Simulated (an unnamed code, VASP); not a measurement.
## Cross-check of GaAs between VASP and the unnamed code

Wanted: the spread between two codes on one cell, functional and k mesh. The cell is taken from a series of runs on this material, whose earlier steps may have relaxed, scaled, displaced or heated it; both programs get it as it stands.

Main program and level: unnamed code; plane waves, with VASP 6.6.1 beside it; LDA.

### Step 1. The starting structure

Symmetry: F-43m, No. 216, cubic system. The conventional cell has a = 5.603 Å, b = 5.603 Å, c = 5.603 Å, α = 90.00°, β = 90.00°, γ = 90.00°. Ga has 4 As at 2.43 Å nearest. Nearest to As lie 4 Ga at 2.43 Å. Farther neighbours are not listed.

Coordinates:

```xyz
2
Lattice="0.0000 2.8016 2.8016 2.8016 0.0000 2.8016 2.8016 2.8016 0.0000" Properties=species:S:1:pos:R:3 pbc="T T T"
Ga    0.0000    0.0000    0.0000
As    4.2023    4.2023    4.2023
```

### Step 2. VASP: zone-centre phonons, LDA

Second derivatives magnify differences that forces hide, and they need a tight electronic threshold.

Lines of VASP's logs that name or quote its potential files are left out.

INCAR

```
SYSTEM = GaAs
PREC = Accurate
ENCUT = 500
EDIFF = 1E-08
NELM = 120
ISMEAR = -1
SIGMA = 0.03
LREAL = .FALSE.
ALGO = Normal
GGA = PW92
NELECT = 17.973613
NBANDS = 14
LORBIT = 11
LWAVE = .FALSE.
LCHARG = .FALSE.
ISIF = 2
IBRION = 8
LASPH = .TRUE.
GGA_COMPAT = .FALSE.
KPAR = 2
```

POSCAR

```
GaAs
1.0
    0.0000000000      2.8015629863      2.8015629863
    2.8015629863      0.0000000000      2.8015629863
    2.8015629863      2.8015629863      0.0000000000
Ga As
1 1
Direct
    0.0000000000      0.0000000000      0.0000000000
    0.7500000000      0.7500000000      0.7500000000
```

KPOINTS

```
Automatic mesh
0
Gamma
30 30 30
0 0 0
```

PAW data sets: Ga_d and As (LDA family, release 64).

The run is started by

```
mpirun -np 2 vasp_std
```

Numbers of over 12 decimals in the logs are rounded to 6 here.

The program printed:

```text
[banner, memory and clock lines left out]
running    2 mpi-ranks, on    1 nodes
 distrk:  each k-point on    1 cores,    2 groups
 distr:  one band on    1 cores,    1 groups

 POSCAR found type information on POSCAR GaAs
 POSCAR found :  2 types and       2 ions
|                                                                             |
|               ----> ADVICE to this user running VASP <----                  |
|                                                                             |
|     You enforced a specific xc type in the INCAR file but a different       |
|     [... a line on the potential file left out ...]
|     I HOPE YOU KNOW WHAT YOU ARE DOING!                                     |
|                                                                             |

 LDA part: xc-table for (Slater(with rela. corr.)+PW92), standard interpolation
 POSCAR, INCAR and KPOINTS ok, starting setup
 FFT: planning ... GRIDC
 FFT: planning ... GRID_SOFT
 FFT: planning ... GRID
 WAVECAR not read
 entering main loop
       N       E                     dE             d eps       ncg     rms          rms(c)
DAV:   1     0.800931563787E+02    0.80093E+02   -0.83661E+03 21450   0.162E+03
DAV:   2    -0.361949678557E+01   -0.83713E+02   -0.80307E+02 23294   0.320E+02
DAV:   3    -0.986258654835E+01   -0.62431E+01   -0.62087E+01 26870   0.722E+01
DAV:   4    -0.996161988962E+01   -0.99033E-01   -0.98998E-01 23930   0.101E+01
DAV:   5    -0.996322462761E+01   -0.16047E-02   -0.16047E-02 27154   0.113E+00BRMIX: very serious problems
 the old and the new charge density differ
 old charge density:    18.00000 new   17.97361
BRMIX: very serious problems
 the old and the new charge density differ
 old charge density:    18.00000 new   17.97361
    0.304E+00
DAV:   6    -0.978554493712E+01    0.17768E+00   -0.23035E-01 32316   0.947E+00    0.178E+00
DAV:   7    -0.974418073627E+01    0.41364E-01   -0.66335E-02 28988   0.211E+00    0.516E-01
DAV:   8    -0.974117962142E+01    0.30011E-02   -0.90253E-03 25718   0.117E+00    0.107E-01
DAV:   9    -0.974114736524E+01    0.32256E-04   -0.74260E-04 25800   0.347E-01    0.432E-02
DAV:  10    -0.974115037147E+01   -0.30062E-05   -0.37835E-05 32172   0.678E-02    0.221E-02
DAV:  11    -0.974115510909E+01   -0.47376E-05   -0.55992E-06 24836   0.361E-02    0.200E-03
DAV:  12    -0.974115502313E+01    0.85962E-07   -0.32329E-07 25362   0.756E-03    0.162E-03
DAV:  13    -0.974115502170E+01    0.14215E-08   -0.63343E-08 26672   0.210E-03
   1 F= -.97411550E+01 E0= -.97408709E+01  d E =-.568255E-03
 Linear response reoptimize wavefunctions to high precision
DAV:   1    -0.974115502173E+01   -0.30013E-10   -0.11733E-09 18178   0.437E-04
DAV:   2    -0.974115502177E+01   -0.33651E-10   -0.18233E-10 12208   0.140E-04
 Linear response DOF=           2
 Linear response progress:
  Degree of freedom:   1/  2
       N       E                     dE             d eps       ncg     rms          rms(c)
RMM:   1    -0.167215078711E+00   -0.16722E+00    0.10756E-01134319   0.913E+00
RMM:   2    -0.165463173132E+00    0.17519E-02   -0.27487E-02198682   0.151E+00    0.480E-02
RMM:   3    -0.165809133587E+00   -0.34596E-03   -0.36406E-03206595   0.444E-01    0.307E-02
RMM:   4    -0.165718751429E+00    0.90382E-04   -0.16019E-03219762   0.189E-01    0.887E-03
RMM:   5    -0.165708405907E+00    0.10346E-04   -0.50496E-05215507   0.431E-02    0.335E-03
RMM:   6    -0.165715157474E+00   -0.67516E-05   -0.10288E-05211688   0.155E-02    0.523E-04
RMM:   7    -0.165713835666E+00    0.13218E-05   -0.23816E-06210300   0.625E-03    0.301E-04
RMM:   8    -0.165713386345E+00    0.44932E-06   -0.18134E-06213487   0.265E-03    0.310E-05
RMM:   9    -0.165713558120E+00   -0.17177E-06   -0.11261E-06214393   0.111E-03    0.191E-05
RMM:  10    -0.165713529181E+00    0.28939E-07   -0.40175E-07215515   0.496E-04    0.573E-06
RMM:  11    -0.165713486994E+00    0.42187E-07   -0.23232E-07215242   0.221E-04    0.243E-06
RMM:  12    -0.165713469040E+00    0.17954E-07   -0.11784E-07214100   0.107E-04    0.828E-07
RMM:  13    -0.165713475334E+00   -0.62936E-08   -0.62674E-08214339   0.547E-05    0.578E-07
 first order change of Fermi-energy  -0.65178E-05
 force on displaced ion       1 direction 1 :  -8.902   0.000   0.000
 Linear response progress:
  Degree of freedom:   2/  2
       N       E                     dE             d eps       ncg     rms          rms(c)
RMM:   1    -0.451186527173E-01   -0.45119E-01    0.60829E-02236626   0.165E+00
RMM:   2    -0.444088593011E-01    0.70979E-03   -0.45827E-03183164   0.449E-01    0.814E-02
RMM:   3    -0.443837867135E-01    0.25073E-04   -0.41448E-04207197   0.143E-01    0.448E-02
RMM:   4    -0.445596664876E-01   -0.17588E-03   -0.69661E-05201928   0.639E-02    0.425E-03
RMM:   5    -0.445611404531E-01   -0.14740E-05   -0.60875E-06213055   0.191E-02    0.247E-03
RMM:   6    -0.445469754144E-01    0.14165E-04   -0.90965E-07199915   0.618E-03    0.687E-04
RMM:   7    -0.445477525032E-01   -0.77709E-06   -0.77545E-08206314   0.224E-03    0.378E-04
RMM:   8    -0.445457232476E-01    0.20293E-05   -0.45210E-09204764   0.885E-04    0.426E-05
RMM:   9    -0.445457940029E-01   -0.70755E-07    0.11249E-09206560   0.291E-04    0.215E-05
RMM:  10    -0.445457025589E-01    0.91444E-07    0.19479E-09207780   0.107E-04    0.668E-06
RMM:  11    -0.445456916321E-01    0.10927E-07    0.95070E-10210143   0.406E-05    0.222E-06
RMM:  12    -0.445456731706E-01    0.18462E-07    0.97743E-10197333   0.173E-05    0.624E-07
RMM:  13    -0.445456724978E-01    0.67279E-09    0.99127E-10131062   0.711E-06    0.597E-07
 first order change of Fermi-energy   0.10531E-03
 force on displaced ion       2 direction 1 :  -8.851   0.000   0.000
 Linear response finished
```

Parts of OUTCAR (step 2):

```text
NELECT = 17.973613

 ion  position               nearest neighbor table
   1  0.000  0.000  0.000-   2 2.43   2 2.43   2 2.43   2 2.43
   2  0.750  0.750  0.750-   1 2.43   1 2.43   1 2.43   1 2.43

  LATTYP: Found a face centered cubic cell.
 ALAT       =     5.6031259726

 Subroutine GETGRP returns: Found 24 space group operations
 (whereof 24 operations were pure point group operations)

The static configuration has the point symmetry T_d .

 Found    752 irreducible k-points:

   k-points           NKPTS =    752   k-points in BZ     NKDIM =    752   number of bands    NBANDS=     14

   dimension x,y,z NGX =    30 NGY =   30 NGZ =   30
   dimension x,y,z NGXF=    60 NGYF=   60 NGZF=   60

   ENCUT  =  500.0 eV  36.75 Ry    6.06 a.u.   7.22  7.22  7.22*2*pi/ulx,y,z

 k-points in reciprocal lattice and weights: Automatic mesh
   0.00000000  0.00000000  0.00000000       0.000
   0.03333333  0.00000000  0.00000000       0.000
   0.06666667  0.00000000  0.00000000       0.000
   0.10000000  0.00000000  0.00000000       0.000
   0.13333333  0.00000000  0.00000000       0.000
   0.16666667  0.00000000  0.00000000       0.000
   0.20000000  0.00000000  0.00000000       0.000
   0.23333333  0.00000000  0.00000000       0.000
   0.26666667  0.00000000  0.00000000       0.000
[...]
-0.26666667  0.46666667  0.23333333       0.001
  -0.26666667  0.50000000  0.23333333       0.000

 average (electrostatic) potential at core
       1 -67.3116       2 -53.5920

  Total       -0.1757409     -0.1757409     -0.1757409      0.0000000      0.0000000      0.0000000
  in kB       -6.4025377     -6.4025377     -6.4025377      0.0000000      0.0000000      0.0000000
  external PRESSURE =      -6.4025377 kB  Pullay stress =       0.0000000 kB

  energy-cutoff  :      500.00
  volume of cell :       43.98
      direct lattice vectors                 reciprocal lattice vectors
     0.000000000  2.801562986  2.801562986    -0.178471804  0.178471804  0.178471804
     2.801562986  0.000000000  2.801562986     0.178471804 -0.178471804  0.178471804
     2.801562986  2.801562986  0.000000000     0.178471804  0.178471804 -0.178471804

 POSITION                                       TOTAL-FORCE (eV/Angst)
 -----------------------------------------------------------------------------------
      0.00000      0.00000      0.00000        -0.000000     -0.000000     -0.000000
      4.20234      4.20234      4.20234         0.000000      0.000000      0.000000
 -----------------------------------------------------------------------------------
    total drift:                                0.000001      0.000001      0.000000

 Eigenvectors and eigenvalues of the dynamical matrix
 ----------------------------------------------------

   1 f  =    7.750786 THz    48.699627 2PiTHz  258.538406 cm-1    32.054663 meV
             X         Y         Z           dx          dy          dz
      0.000000  0.000000  0.000000     0.000000   -0.000000   -0.720700
      4.202344  4.202344  4.202344    -0.000000   -0.000000    0.693247

   2 f  =    7.750786 THz    48.699627 2PiTHz  258.538406 cm-1    32.054663 meV
             X         Y         Z           dx          dy          dz
      0.000000  0.000000  0.000000     0.720700   -0.000000    0.000000
      4.202344  4.202344  4.202344    -0.693247    0.000000    0.000000

   3 f  =    7.750786 THz    48.699627 2PiTHz  258.538406 cm-1    32.054663 meV
             X         Y         Z           dx          dy          dz
      0.000000  0.000000  0.000000    -0.000000   -0.720700    0.000000
      4.202344  4.202344  4.202344    -0.000000    0.693247    0.000000

   4 f/i=    0.011147 THz     0.070040 2PiTHz    0.371833 cm-1     0.046101 meV
             X         Y         Z           dx          dy          dz
      0.000000  0.000000  0.000000     0.601062    0.345326   -0.008126
      4.202344  4.202344  4.202344     0.624864    0.359001   -0.008448

   5 f/i=    0.011147 THz     0.070040 2PiTHz    0.371833 cm-1     0.046101 meV
             X         Y         Z           dx          dy          dz
      0.000000  0.000000  0.000000    -0.276727    0.491155    0.403460
      4.202344  4.202344  4.202344    -0.287686    0.510605    0.419438

   6 f/i=    0.011147 THz     0.070040 2PiTHz    0.371833 cm-1     0.046101 meV
             X         Y         Z           dx          dy          dz
      0.000000  0.000000  0.000000     0.206732   -0.346566    0.563689
      4.202344  4.202344  4.202344     0.214919   -0.360291    0.586011

 ELASTIC MODULI CONTR FROM IONIC RELAXATION (kBar)
 Direction    XX          YY          ZZ          XY          YZ          ZX
 --------------------------------------------------------------------------------
 XX          -0.0000     -0.0000      0.0000      0.0000     -0.0000     -0.0000
 YY          -0.0000     -0.0000     -0.0000      0.0000      0.0000     -0.0000
 ZZ           0.0000     -0.0000     -0.0000     -0.0000      0.0000     -0.0000
 XY           0.0000      0.0000     -0.0000   -255.4341      0.0000      0.0000
 YZ          -0.0000      0.0000      0.0000      0.0000   -255.4341      0.0000
 ZX          -0.0000     -0.0000     -0.0000      0.0000      0.0000   -255.4341
 --------------------------------------------------------------------------------
```

The cell is charged against a uniform background.

(Part 1 of 2 ends here.)

[Lines on the potential files, build, host, timing and source positions are cut from VASP's logs without a mark.]

[Logs are printed without paths, hosts, clocks, repeated set-up lines and the standing remarks that a program may print on its own settings, such as how far it seeks lower states.]

[Hosts, paths, dates, database ids (printed as entryN), source tags and the programs' standing remarks are cut or masked in the printed files.]

[VASP runs that did not converge can be left out without a line of their own.]
